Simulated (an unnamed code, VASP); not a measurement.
# H5PbCI3N2 in two plane-wave programs

One calculation is typed for both programs; each brings its own data sets. How far apart do they land? The cell is taken from a series of runs on this material, whose earlier steps may have relaxed, scaled, displaced or heated it; both programs get it as it stands.

Main program and level: unnamed code; plane waves, with VASP 6.6.1 beside it; LDA.

**1. The structure**

It takes space group Pmm2 (No. 25, orthorhombic). The conventional cell has a = 6.488 Å, b = 6.503 Å, c = 6.352 Å, α = 90.00°, β = 90.00°, γ = 90.00°. H has 1 N at 1.03 Å nearest. Nearest to H lie 1 C at 1.10 Å. Nearest to H lie 1 N at 1.03 Å. Nearest to Pb lie 6 I at 3.16 to 3.25 Å. Nearest to C lie 1 H at 1.10 Å and 2 N at 1.30 Å. I has 2 Pb at 3.25 Å nearest. Farther neighbours and most contacts between anions are not listed.

Structure file:

```xyz
12
Lattice="6.4884 0.0000 0.0000 0.0000 6.5030 0.0000 0.0000 0.0000 6.3524" Properties=species:S:1:pos:R:3 pbc="T T T"
H     3.2442    4.5474    1.8052
H     3.2442    1.9555    1.8052
H     3.2442    3.2515    4.5083
H     3.2442    1.2566    3.4234
H     3.2442    5.2464    3.4234
Pb    0.0000    0.0000    5.8780
C     3.2442    3.2515    3.4092
I     0.0000    3.2515    5.8629
I     0.0000    0.0000    2.6836
I     3.2442    0.0000    5.8228
N     3.2442    2.0900    2.8223
N     3.2442    4.4130    2.8223
```

**2. VASP: single point, LDA**

A single point takes one fixed geometry, so differences don't come from the geometry; what else differs is listed under the comparison.

Lines of VASP's logs that name or quote its potential files are left out.

INCAR

```
SYSTEM = H5PbCI3N2
ALGO = Normal ; EDIFF = 1E-6
ENCUT = 520 ; ISIF = 2
ISMEAR = 0 ; LASPH = .TRUE.
LCHARG = .FALSE. ; LREAL = .FALSE.
LWAVE = .FALSE. ; NBANDS = 39
NELM = 60 ; PREC = Accurate
SIGMA = 0.01
```

POSCAR

```
H5PbCI3N2
1.0
    6.4884300000      0.0000000000      0.0000000000
    0.0000000000      6.5029800000      0.0000000000
    0.0000000000      0.0000000000      6.3523720000
H Pb C I N
5 1 1 3 2
Direct
    0.5000000000      0.6992869859      0.2841815234
    0.5000000000      0.3007130141      0.2841815234
    0.5000000000      0.5000000000      0.7097048350
    0.5000000000      0.1932370858      0.5389133944
    0.5000000000      0.8067629142      0.5389133944
    0.0000000000      0.0000000000      0.9253166972
    0.5000000000      0.5000000000      0.5366803749
    0.0000000000      0.5000000000      0.9229542112
    0.0000000000      0.0000000000      0.4224566620
    0.5000000000      0.0000000000      0.9166335913
    0.5000000000      0.3213919190      0.4442888964
    0.5000000000      0.6786080810      0.4442888964
```

KPOINTS

```
k-points
0
G
  4 4 4
  0 0 0
```

Potentials, in the order of the species: H, Pb_d, C, I and N (LDA family, release 64).

Command:

```sh
> mpirun -np 1 vasp_std > vasp.out
```

Numbers of over 12 decimals in the logs are rounded to 6 here.

Log:

```text
[banner, memory and clock lines left out]
POSCAR found type information on POSCAR H PbC I N
 POSCAR found :  5 types and      12 ions
 LDA part: xc-table for (Slater(with rela. corr.)+CA(PZ))
 , standard interpolation
 POSCAR, INCAR and KPOINTS ok, starting setup
 FFT: planning ... GRIDC
 FFT: planning ... GRID_SOFT
 FFT: planning ... GRID
 WAVECAR not read
 entering main loop
N       E                     dE             d eps       ncg     rms          rms(c)
DAV:   1     0.409361005742E+03    0.40936E+03   -0.21355E+04  2122   0.120E+03
DAV:   2    -0.860995494726E+01   -0.41797E+03   -0.39721E+03  2383   0.281E+02
DAV:   3    -0.621313919188E+02   -0.53521E+02   -0.53076E+02  2828   0.115E+02
DAV:   4    -0.642853704822E+02   -0.21540E+01   -0.21475E+01  2784   0.267E+01
DAV:   5    -0.643395299377E+02   -0.54159E-01   -0.54144E-01  2861   0.397E+00    0.123E+01
DAV:   6    -0.605656579691E+02    0.37739E+01   -0.85621E+00  2372   0.118E+01    0.611E+00
DAV:   7    -0.601852384461E+02    0.38042E+00   -0.11044E+00  2871   0.449E+00    0.341E+00
DAV:   8    -0.601152338052E+02    0.70005E-01   -0.15932E-01  2604   0.186E+00    0.753E-01
DAV:   9    -0.601122774386E+02    0.29564E-02   -0.13827E-02  2678   0.571E-01    0.219E-01
DAV:  10    -0.601122102893E+02    0.67149E-04   -0.26011E-03  2642   0.224E-01    0.963E-02
DAV:  11    -0.601121290928E+02    0.81197E-04   -0.47402E-04  2599   0.113E-01    0.368E-02
DAV:  12    -0.601121136848E+02    0.15408E-04   -0.18268E-04  2571   0.609E-02    0.170E-02
DAV:  13    -0.601121164793E+02   -0.27945E-05   -0.37512E-05  2729   0.249E-02    0.107E-02
DAV:  14    -0.601121167096E+02   -0.23030E-06   -0.35142E-06  2491   0.878E-03
   1 F= -.60112117E+02 E0= -.60112117E+02  d E =-.189256E-62
```

Parts of OUTCAR (step 2):

```text
 ion  position               nearest neighbor table
   1  0.500  0.699  0.284-  12 1.03
   2  0.500  0.301  0.284-  11 1.03
   3  0.500  0.500  0.710-   7 1.10
   4  0.500  0.193  0.539-  11 1.03
   5  0.500  0.807  0.539-  12 1.03
   6  0.000  0.000  0.925-   9 3.16   9 3.19  10 3.24  10 3.24   8 3.25   8 3.25
   7  0.500  0.500  0.537-   3 1.10  11 1.30  12 1.30
   8  0.000  0.500  0.923-   6 3.25   6 3.25
   9  0.000  0.000  0.422-   6 3.16   6 3.19
  10  0.500  0.000  0.917-   6 3.24   6 3.24
  11  0.500  0.321  0.444-   2 1.03   4 1.03   7 1.30
  12  0.500  0.679  0.444-   1 1.03   5 1.03   7 1.30

----------------------------------------------------------------------------------------

  volume of cell :     268.0328

  direct lattice vectors                    reciprocal lattice vectors
     6.488430000  0.000000000  0.000000000     0.154120488  0.000000000  0.000000000
     0.000000000  6.502980000  0.000000000     0.000000000  0.153775654  0.000000000
     0.000000000  0.000000000  6.352372000     0.000000000  0.000000000  0.157421511

 Following reciprocal coordinates:
            Coordinates               Weight
  0.000000  0.000000  0.000000      1.000000
  0.250000  0.000000  0.000000      2.000000
[...]
k-point    20 :       0.2500    0.0000    0.5000
  band No.  band energies     occupation
      1     -19.1681      2.00000
      2     -16.9258      2.00000
      3     -15.5836      2.00000
      4     -15.5340      2.00000
      5     -15.5291      2.00000
      6     -15.5290      2.00000
      7     -15.4900      2.00000
      8     -11.1001      2.00000
      9     -10.8820      2.00000
     10     -10.3199      2.00000
     11     -10.2214      2.00000
     12      -9.1480      2.00000
     13      -8.5767      2.00000
     14      -6.6904      2.00000
     15      -6.6229      2.00000
     16      -5.0026      2.00000
     17      -4.8208      2.00000
     18      -1.8434      2.00000
     19      -1.5725      2.00000
     20      -1.5669      2.00000
     21      -1.2366      2.00000
     22      -0.5593      2.00000
     23      -0.0640      2.00000
     24       0.0383      2.00000
     25       0.0682      2.00000
     26       0.1179      2.00000
     27       0.4788      2.00000
     28       3.0729      0.00000
     29       4.0670      0.00000
     30       4.2152      0.00000
     31       5.1337      0.00000
     32       5.6646      0.00000
     33       6.0851      0.00000
     34       6.1621      0.00000
     35       6.9939      0.00000
     36       7.1944      0.00000
     37       7.3433      0.00000
     38       7.7543      0.00000
     39       8.3489      0.00000

 k-point    21 :       0.5000    0.0000    0.5000
  band No.  band energies     occupation
      1     -19.1680      2.00000
      2     -16.9257      2.00000
      3     -15.5786      2.00000
      4     -15.5340      2.00000
      5     -15.5293      2.00000
      6     -15.5292      2.00000
      7     -15.4900      2.00000
      8     -11.0601      2.00000
      9     -10.8691      2.00000
     10     -10.3326      2.00000
     11     -10.2655      2.00000
     12      -9.1530      2.00000
     13      -8.5765      2.00000
     14      -6.8869      2.00000
     15      -6.6223      2.00000
     16      -5.0051      2.00000
     17      -4.8106      2.00000
     18      -1.7424      2.00000
     19      -1.6090      2.00000
     20      -1.3176      2.00000
     21      -0.7218      2.00000
     22      -0.4233      2.00000
     23      -0.2163      2.00000
     24      -0.0270      2.00000
     25       0.1976      2.00000
     26       0.2056      2.00000
     27       0.6263      2.00000
     28       2.6547      0.00000
     29       2.9063      0.00000
     30       3.9974      0.00000
     31       5.4920      0.00000
     32       5.5690      0.00000
     33       6.0995      0.00000
     34       6.1419      0.00000
     35       7.3628      0.00000
     36       7.4706      0.00000
     37       7.7414      0.00000
     38       7.8491      0.00000
     39       8.1237      0.00000

 k-point    22 :       0.0000    0.2500    0.5000
  band No.  band energies     occupation
      1     -19.1641      2.00000
      2     -16.9382      2.00000
      3     -15.5879      2.00000
      4     -15.5313      2.00000
      5     -15.5290      2.00000
      6     -15.5289      2.00000
      7     -15.4902      2.00000
      8     -11.0973      2.00000
      9     -10.8569      2.00000
     10     -10.3206      2.00000
     11     -10.1853      2.00000
     12      -9.1351      2.00000
     13      -8.5768      2.00000
     14      -6.7298      2.00000
     15      -6.6711      2.00000
     16      -4.9897      2.00000
     17      -4.8182      2.00000
     18      -2.2982      2.00000
     19      -1.6412      2.00000
     20      -1.3117      2.00000
     21      -1.0954      2.00000
     22      -0.3990      2.00000
     23      -0.3715      2.00000
     24      -0.0664      2.00000
     25       0.0341      2.00000
     26       0.4838      2.00000
     27       0.5214      2.00000
     28       3.0659      0.00000
     29       4.2571      0.00000
     30       4.3926      0.00000
     31       5.1264      0.00000
     32       5.4766      0.00000
     33       6.0597      0.00000
     34       6.4713      0.00000
     35       7.0888      0.00000
     36       7.4069      0.00000
     37       7.4437      0.00000
     38       7.5445      0.00000
     39       8.2357      0.00000

 [... further k-points ...]

------------------------ aborting loop because EDIFF is reached ----------------------------------------

  FORCE on cell =-STRESS in cart. coord.  units (eV):
  Direction    XX          YY          ZZ          XY          YZ          ZX
  --------------------------------------------------------------------------------------
  augment    14.58058    13.23082    13.51134     0.00000     0.00000    -0.00000
  -------------------------------------------------------------------------------------
  Total       -2.5870844     -2.4045478     -2.6293289      0.0000000      0.0000000      0.0000000
  in kB      -15.4644049    -14.3732849    -15.7169234      0.0000000      0.0000000      0.0000000
  external PRESSURE =     -15.1848711 kB  Pullay stress =       0.0000000 kB

 VOLUME and BASIS-vectors are now :
 -----------------------------------------------------------------------------
  energy-cutoff  :      520.00
  volume of cell :      268.03
      direct lattice vectors                 reciprocal lattice vectors
     6.488430000  0.000000000  0.000000000     0.154120488  0.000000000  0.000000000
     0.000000000  6.502980000  0.000000000     0.000000000  0.153775654  0.000000000
     0.000000000  0.000000000  6.352372000     0.000000000  0.000000000  0.157421511

 POSITION                                       TOTAL-FORCE (eV/Angst)
 -----------------------------------------------------------------------------------
      3.24422      4.54745      1.80523         0.000000      0.016982     -0.035392
      3.24422      1.95553      1.80523         0.000000     -0.016982     -0.035392
      3.24422      3.25149      4.50831         0.000000      0.000000      0.032394
      3.24422      1.25662      3.42338         0.000000     -0.036135      0.016460
      3.24422      5.24636      3.42338         0.000000      0.036135      0.016460
      0.00000      0.00000      5.87796         0.000000      0.000000      0.006401
      3.24422      3.25149      3.40919         0.000000      0.000000      0.066721
      0.00000      3.25149      5.86295         0.000000      0.000000     -0.001215
      0.00000      0.00000      2.68360         0.000000      0.000000     -0.005870
      3.24422      0.00000      5.82280         0.000000      0.000000      0.000409
      3.24422      2.09001      2.82229         0.000000     -0.061991     -0.030488
      3.24422      4.41297      2.82229         0.000000      0.061991     -0.030488
 -----------------------------------------------------------------------------------
    total drift:                                0.000000      0.000000      0.000071

  FREE ENERGIE OF THE ION-ELECTRON SYSTEM (eV)
  ---------------------------------------------------
  free  energy   TOTEN  =       -60.1121167096 eV

  energy  without entropy=      -60.1121167096  energy(sigma->0) =      -60.11211671

[... 2 further parts left out ...]
```

The run ends at a pressure of -1.52 GPa, with forces up to 0.069 eV/Å.

[end of part 1 of 2]

[Lines on the potential files, build, host, timing and source positions are cut from VASP's logs without a mark.]

[Logs are printed without paths, hosts, clocks, repeated set-up lines and the standing remarks that a program may print on its own settings, such as how far it seeks lower states.]

[Hosts, paths, dates, database ids (printed as entryN), source tags and the programs' standing remarks are cut or masked in the printed files.]

[VASP runs that did not converge can be left out without a line of their own.]
